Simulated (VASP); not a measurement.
# ZrCd (P4/nmm) in VASP: notebook

The runs below take ZrCd through single point, with PBEsol.

All numbers are computed with VASP 6.6.1; they aren't measurements. Logs are shortened: lines on timing, memory, paths and dates and some standing lists are left out, and cuts for length are marked.

**1. The cell of the first run**

The structure is tetragonal, space group P4/nmm (No. 129). Conventional cell: a = 2.976 Å, b = 2.976 Å, c = 8.693 Å, α = 90.00°, β = 90.00°, γ = 90.00°. Within 3.9 Å of Zr (site symmetry 4mm) lie 8 Zr at 2.98 to 3.07 Å and 4 Cd at 3.05 Å. Within 3.9 Å of Cd (site symmetry 4mm) lie 8 Cd at 2.93 to 2.98 Å and 4 Zr at 3.05 Å.

**2. Single point, PBEsol**

Contents of INCAR:

```
PREC     = Accurate       # precision mode
ENCUT    = 520            # plane-wave cutoff, eV
EDIFF    = 1E-7           # SCF threshold, eV
ISMEAR   = -1             # smearing method
SIGMA    = 0.1            # smearing width, eV
LREAL    = F              # projectors in reciprocal space
LASPH    = T              # aspherical terms in the spheres
NELM     = 80             # most SCF steps
ALGO     = Normal         # electronic algorithm
ISIF     = 2              # what is computed and relaxed
LWAVE    = F              # write WAVECAR
LCHARG   = F              # write CHGCAR
GGA      = PS             # functional
NBANDS   = 32             # bands
```

Contents of KPOINTS:

```
Automatic mesh
0
Gamma
  7 7 3
```

Contents of POSCAR:

```
ZrCd
1.0
    2.9756299157      0.0000000000      0.0000000000
    0.0000000000      2.9756299157      0.0000000000
    0.0000000000      0.0000000000      8.6929672342
Zr Cd
2 2
Direct
    0.0000000000      0.5000000000      0.8710246534
    0.5000000000      0.0000000000      0.1289753466
    0.0000000000      0.5000000000      0.3828972669
    0.5000000000      0.0000000000      0.6171027331
```

Potentials or basis: VASP PAW PBE potentials, release 64 (Zr_sv, Cd).

Command:

```bash
> cat potpaw_PBE.64/Zr_sv/POTCAR potpaw_PBE.64/Cd/POTCAR > POTCAR
> mpirun -np 1 vasp_std > vasp.out
```

OUTCAR:

```text
PREC = Accurate
   ENCUT = 520
   EDIFF = 1E-7
   ISMEAR = -1
   LREAL = F
   LASPH = T
   NELM = 80
   ISIF = 2
   GGA = PS

 ion  position               nearest neighbor table
   1  0.000  0.500  0.871-   4 3.05   4 3.05   4 3.05   4 3.05   2 3.07   2 3.07   2 3.07   2 3.07

   2  0.500  0.000  0.129-   3 3.05   3 3.05   3 3.05   3 3.05   1 3.07   1 3.07   1 3.07   1 3.07

   3  0.000  0.500  0.383-   4 2.93   4 2.93   4 2.93   4 2.93   2 3.05   2 3.05   2 3.05   2 3.05

   4  0.500  0.000  0.617-   3 2.93   3 2.93   3 2.93   3 2.93   1 3.05   1 3.05   1 3.05   1 3.05

  LATTYP: Found a simple tetragonal cell.
 ALAT       =     2.9756299157
 C/A-ratio  =     2.9213872291

  Lattice vectors:

 A1 = (   2.9756299157,   0.0000000000,   0.0000000000)
 A2 = (   0.0000000000,   2.9756299157,   0.0000000000)
 A3 = (   0.0000000000,   0.0000000000,   8.6929672342)

Analysis of symmetry for initial positions (statically):
=====================================================================
 Subroutine PRICEL returns:
 Original cell was already a primitive cell.

 Routine SETGRP: Setting up the symmetry group for a
 simple tetragonal supercell.

 Subroutine GETGRP returns: Found 16 space group operations
 (whereof  8 operations were pure point group operations)
 out of a pool of 16 trial point group operations.

The static configuration has the point symmetry D_2d.
 The point group associated with its full space group is D_4h.

Analysis of symmetry for dynamics (positions and initial velocities):
=====================================================================
 Subroutine PRICEL returns:
 Original cell was already a primitive cell.

 Routine SETGRP: Setting up the symmetry group for a
 simple tetragonal supercell.

 Subroutine GETGRP returns: Found 16 space group operations
 (whereof  8 operations were pure point group operations)
 out of a pool of 16 trial point group operations.

The dynamic configuration has the point symmetry D_2d.
 The point group associated with its full space group is D_4h.

 Subroutine INISYM returns: Found 16 space group operations
 (whereof  8 operations are pure point group operations),
 and found     1 'primitive' translations

----------------------------------------------------------------------------------------

                                     Primitive cell

  volume of cell :      76.9708

  direct lattice vectors                    reciprocal lattice vectors
     2.975629916  0.000000000  0.000000000     0.336063297  0.000000000  0.000000000
     0.000000000  2.975629916  0.000000000     0.000000000  0.336063297  0.000000000
     0.000000000  0.000000000  8.692967234     0.000000000  0.000000000  0.115035519

  length of vectors
     2.975629916  2.975629916  8.692967234     0.336063297  0.336063297  0.115035519

  position of ions in fractional coordinates (direct lattice)
     0.000000000  0.500000000  0.871024653
     0.500000000  0.000000000  0.128975347
     0.000000000  0.500000000  0.382897267
     0.500000000  0.000000000  0.617102733

  ion indices of the primitive-cell ions
   primitive index   ion index
                 1           1
                 2           2
                 3           3
                 4           4

----------------------------------------------------------------------------------------

 KPOINTS: Automatic mesh

Automatic generation of k-mesh.
 Grid dimensions read from file:
 generate k-points for:    7    7    3

 Generating k-lattice:

  Cartesian coordinates                     Fractional coordinates (reciprocal lattice)
     0.048009042  0.000000000  0.000000000     0.142857143  0.000000000  0.000000000
     0.000000000  0.048009042  0.000000000     0.000000000  0.142857143  0.000000000
     0.000000000  0.000000000  0.038345173     0.000000000  0.000000000  0.333333333

  Length of vectors
     0.048009042  0.048009042  0.038345173

  Shift w.r.t. Gamma in fractional coordinates (k-lattice)
     0.000000000  0.000000000  0.000000000

 Subroutine IBZKPT returns following result:
 ===========================================

 Found     20 irreducible k-points:

 Following reciprocal coordinates:
            Coordinates               Weight
  0.000000  0.000000  0.000000      1.000000
  0.142857  0.000000  0.000000      4.000000
  0.285714  0.000000  0.000000      4.000000
  0.428571  0.000000  0.000000      4.000000
  0.142857  0.142857  0.000000      4.000000
  0.285714  0.142857  0.000000      8.000000
[... 12 lines left out ...]
  0.428571  0.285714  0.333333     16.000000
  0.428571  0.428571  0.333333      8.000000
   k-points           NKPTS =     20   k-points in BZ     NKDIM =     20   number of bands    NBANDS=     32
   number of dos      NEDOS =    301   number of ions     NIONS =      4
   total plane-waves  NPLWV =  40320
   dimension x,y,z NGX =    24 NGY =   24 NGZ =   70
   dimension x,y,z NGXF=    48 NGYF=   48 NGZF=  140
   ions per type =               2   2
   NGX,Y,Z   is equivalent  to a cutoff of  13.41, 13.41, 13.39 a.u.
   NGXF,Y,Z  is equivalent  to a cutoff of  26.82, 26.82, 26.77 a.u.
 SYSTEM =  unknown system
   PREC   = accura    normal or accurate (medium, high low for compatibility)
   ISTART =      0    job   : 0-new  1-cont  2-samecut
   ICHARG =      2    charge: 1-file 2-atom 10-const
   ISPIN  =      1    spin polarized calculation?
   LNONCOLLINEAR =      F non collinear calculations
   LSORBIT =      F    spin-orbit coupling
   LASPH  =      T    aspherical Exc in radial PAW
   ENCUT  =  520.0 eV  38.22 Ry    6.18 a.u.   5.53  5.53 16.16*2*pi/ulx,y,z
   NELM   =     80;   NELMIN=  2; NELMDL= -5     # of ELM steps
   EDIFF  = 0.1E-06   stopping-criterion for ELM
   LREAL  =      F    real-space projection
   EDIFFG = 0.1E-05   stopping-criterion for IOM
   NSW    =      0    number of steps for IOM
   IBRION =     -1    ionic relax: 0-MD 1-quasi-New 2-CG
   NFREE  =      0    steps in history (QN), initial steepest desc. (CG)
   ISIF   =      2    stress and relaxation
   ISYM   =      2    0-nonsym 1-usesym 2-fastsym
   POTIM  = 0.5000    time-step for ionic-motion
   TEBEG  =    0.0;   TEEND  =   0.0 temperature during run
   PSTRESS=    0.0 pullay stress
   NELECT =      48.0000    total number of electrons
   NUPDOWN=      -1.0000    fix difference up-down
   EMIN   =  10.00;   EMAX   =-10.00  energy-range for DOS
   EFERMI =   0.00;   METHOD = LEGACY
   ISMEAR =    -1;   SIGMA  =   0.10  broadening in eV -4-tet -1-fermi 0-gaus
   EFERMI_NEDOS =   21; number of points for ismear=-14 and -15
   IALGO  =     38    algorithm
   IMIX   =      4    mixing-type and parameters
     AMIX     =   0.40;   BMIX     =  1.00
     AMIX_MAG =   1.60;   BMIX_MAG =  1.00
  volume/ion in A,a.u.               =      19.24       129.86
  Fermi-wavevector in a.u.,A,eV,Ry     =   1.398664  2.643091 26.616533  1.956260
  Thomas-Fermi vector in A             =   2.521799
   LORBIT       =      0    0 simple, 1 ext, 2 COOP (PROOUT), +10 PAW based schemes
   GGA     = PS    functional components
   LHFCALC =     F    Hartree Fock is set to
   AEXX    =    0.0000 exact exchange contribution
   IVDW    =     0    specifies the selected vdW correction
   LEPSILON=     F    determine dielectric tensor
   LRPA    =     F    only Hartree local field effects (RPA)
 non-spin polarized calculation
  energy-cutoff  :      520.00
  volume of cell :       76.97
 maximum number of plane-waves:      2092
 NGX is ok and might be reduce to    24
   NGX = 11   NGY = 11   NGZ = 33

 number of electron      48.0000008 magnetization

 Free energy of the ion-electron system (eV)
  ---------------------------------------------------
  ext. energy  EPLUGINS =         0.00000000
  ---------------------------------------------------
  free energy    TOTEN  =       -20.96762896 eV

  energy without entropy =      -20.87489086  energy(sigma->0) =      -20.92125991

 E-fermi :   7.2595     XC(G=0): -12.0000

 val. band max:        7.2383397694   @ k =   0.4286   0.0000   0.3333
 cond. band min:       7.2667882239   @ k =   0.4286   0.1429   0.3333
 fundamental gap:      0.0284484545
 Fermi energy:         7.2594636060

 k-point     1 :       0.0000    0.0000    0.0000
  band No.  band energies     occupation
      1     -41.1476      2.00000
      2     -40.9951      2.00000
      3     -19.5952      2.00000
      4     -18.8916      2.00000
      5     -18.7633      2.00000
      6     -18.7633      2.00000
[... 24 lines left out ...]
     31      12.1876      0.00000
     32      13.0462      0.00000

 k-point     2 :       0.1429    0.0000    0.0000
  band No.  band energies     occupation
      1     -41.1191      2.00000
      2     -40.9811      2.00000
      3     -19.5574      2.00000
      4     -19.0621      2.00000
      5     -18.7927      2.00000
      6     -18.7373      2.00000
[... 24 lines left out ...]
     31      12.4205      0.00000
     32      12.6651      0.00000

 k-point     3 :       0.2857    0.0000    0.0000
  band No.  band energies     occupation
      1     -41.0502      2.00000
      2     -40.9538      2.00000
      3     -19.5433      2.00000
      4     -19.4602      2.00000
      5     -19.0678      2.00000
      6     -18.8390      2.00000
[... 24 lines left out ...]
     31      11.3809      0.00000
     32      12.4210      0.00000

 k-point     4 :       0.4286    0.0000    0.0000
  band No.  band energies     occupation
      1     -40.9803      2.00000
      2     -40.9456      2.00000
      3     -19.7545      2.00000
      4     -19.7398      2.00000
      5     -19.0584      2.00000
      6     -18.9303      2.00000
[... 514 lines left out ...]
     31      11.6678      0.00000
     32      12.3384      0.00000

 k-point    19 :       0.4286    0.2857    0.3333
  band No.  band energies     occupation
      1     -40.9066      2.00000
      2     -40.8847      2.00000
      3     -19.6340      2.00000
      4     -19.6322      2.00000
      5     -19.1838      2.00000
      6     -19.1004      2.00000
[... 24 lines left out ...]
     31      12.3809      0.00000
     32      13.3161      0.00000

 k-point    20 :       0.4286    0.4286    0.3333
  band No.  band energies     occupation
      1     -40.8618      2.00000
      2     -40.8539      2.00000
      3     -19.6712      2.00000
      4     -19.6647      2.00000
      5     -19.3364      2.00000
      6     -19.2966      2.00000
[... 24 lines left out ...]
     31      12.0352      0.00000
     32      12.3080      0.00000

------------------------ aborting loop because EDIFF is reached ----------------------------------------

  FORCE on cell =-STRESS in cart. coord.  units (eV):
  Direction    XX          YY          ZZ          XY          YZ          ZX
  --------------------------------------------------------------------------------------
  -------------------------------------------------------------------------------------
  Total        5.0224319      5.0224319      5.0047500      0.0000000      0.0000000     -0.0000000
  in kB      104.5439161    104.5439161    104.1758603      0.0000000      0.0000000     -0.0000000
  external PRESSURE =     104.4212308 kB  Pullay stress =       0.0000000 kB

 VOLUME and BASIS-vectors are now :
 -----------------------------------------------------------------------------
  energy-cutoff  :      520.00
  volume of cell :       76.97
      direct lattice vectors                 reciprocal lattice vectors
     2.975629916  0.000000000  0.000000000     0.336063297  0.000000000  0.000000000
     0.000000000  2.975629916  0.000000000     0.000000000  0.336063297  0.000000000
     0.000000000  0.000000000  8.692967234     0.000000000  0.000000000  0.115035519

 POSITION                                       TOTAL-FORCE (eV/Angst)
 -----------------------------------------------------------------------------------
      0.00000      1.48781      7.57179        -0.000000      0.000000      0.017432
      1.48781      0.00000      1.12118         0.000000     -0.000000     -0.017432
      0.00000      1.48781      3.32851         0.000000      0.000000     -0.019890
      1.48781      0.00000      5.36445        -0.000000     -0.000000      0.019890
 -----------------------------------------------------------------------------------
    total drift:                                0.000000      0.000000      0.000000

  FREE ENERGIE OF THE ION-ELECTRON SYSTEM (eV)
  ---------------------------------------------------
  free  energy   TOTEN  =       -20.9676289574 eV

  energy  without entropy=      -20.8748908648  energy(sigma->0) =      -20.92125991
```

Run time: 31 s. Hardware: 1 thread of Intel Xeon 6975P-C (Granite Rapids), shared host; peak memory 0.2 GiB.

Results:

```yaml
Free_energy: -20.9676 eV
Pressure: 10.4 GPa
Largest_force: 0.020 eV/Å
Band_gap_on_the_k_mesh: zero (bands 24 and 25 overlap by 0.33 eV)
```

Forces on the atoms (eV/Å):
```
Zr   0.000  0.000  0.017
Zr   0.000  0.000 -0.017
Cd   0.000  0.000 -0.020
Cd   0.000  0.000  0.020
```

Caveat: the cell stands under pressure; the PAW data sets were made with another functional, which shifts forces and pressure a little.

(Part 1 of 2 ends here.)
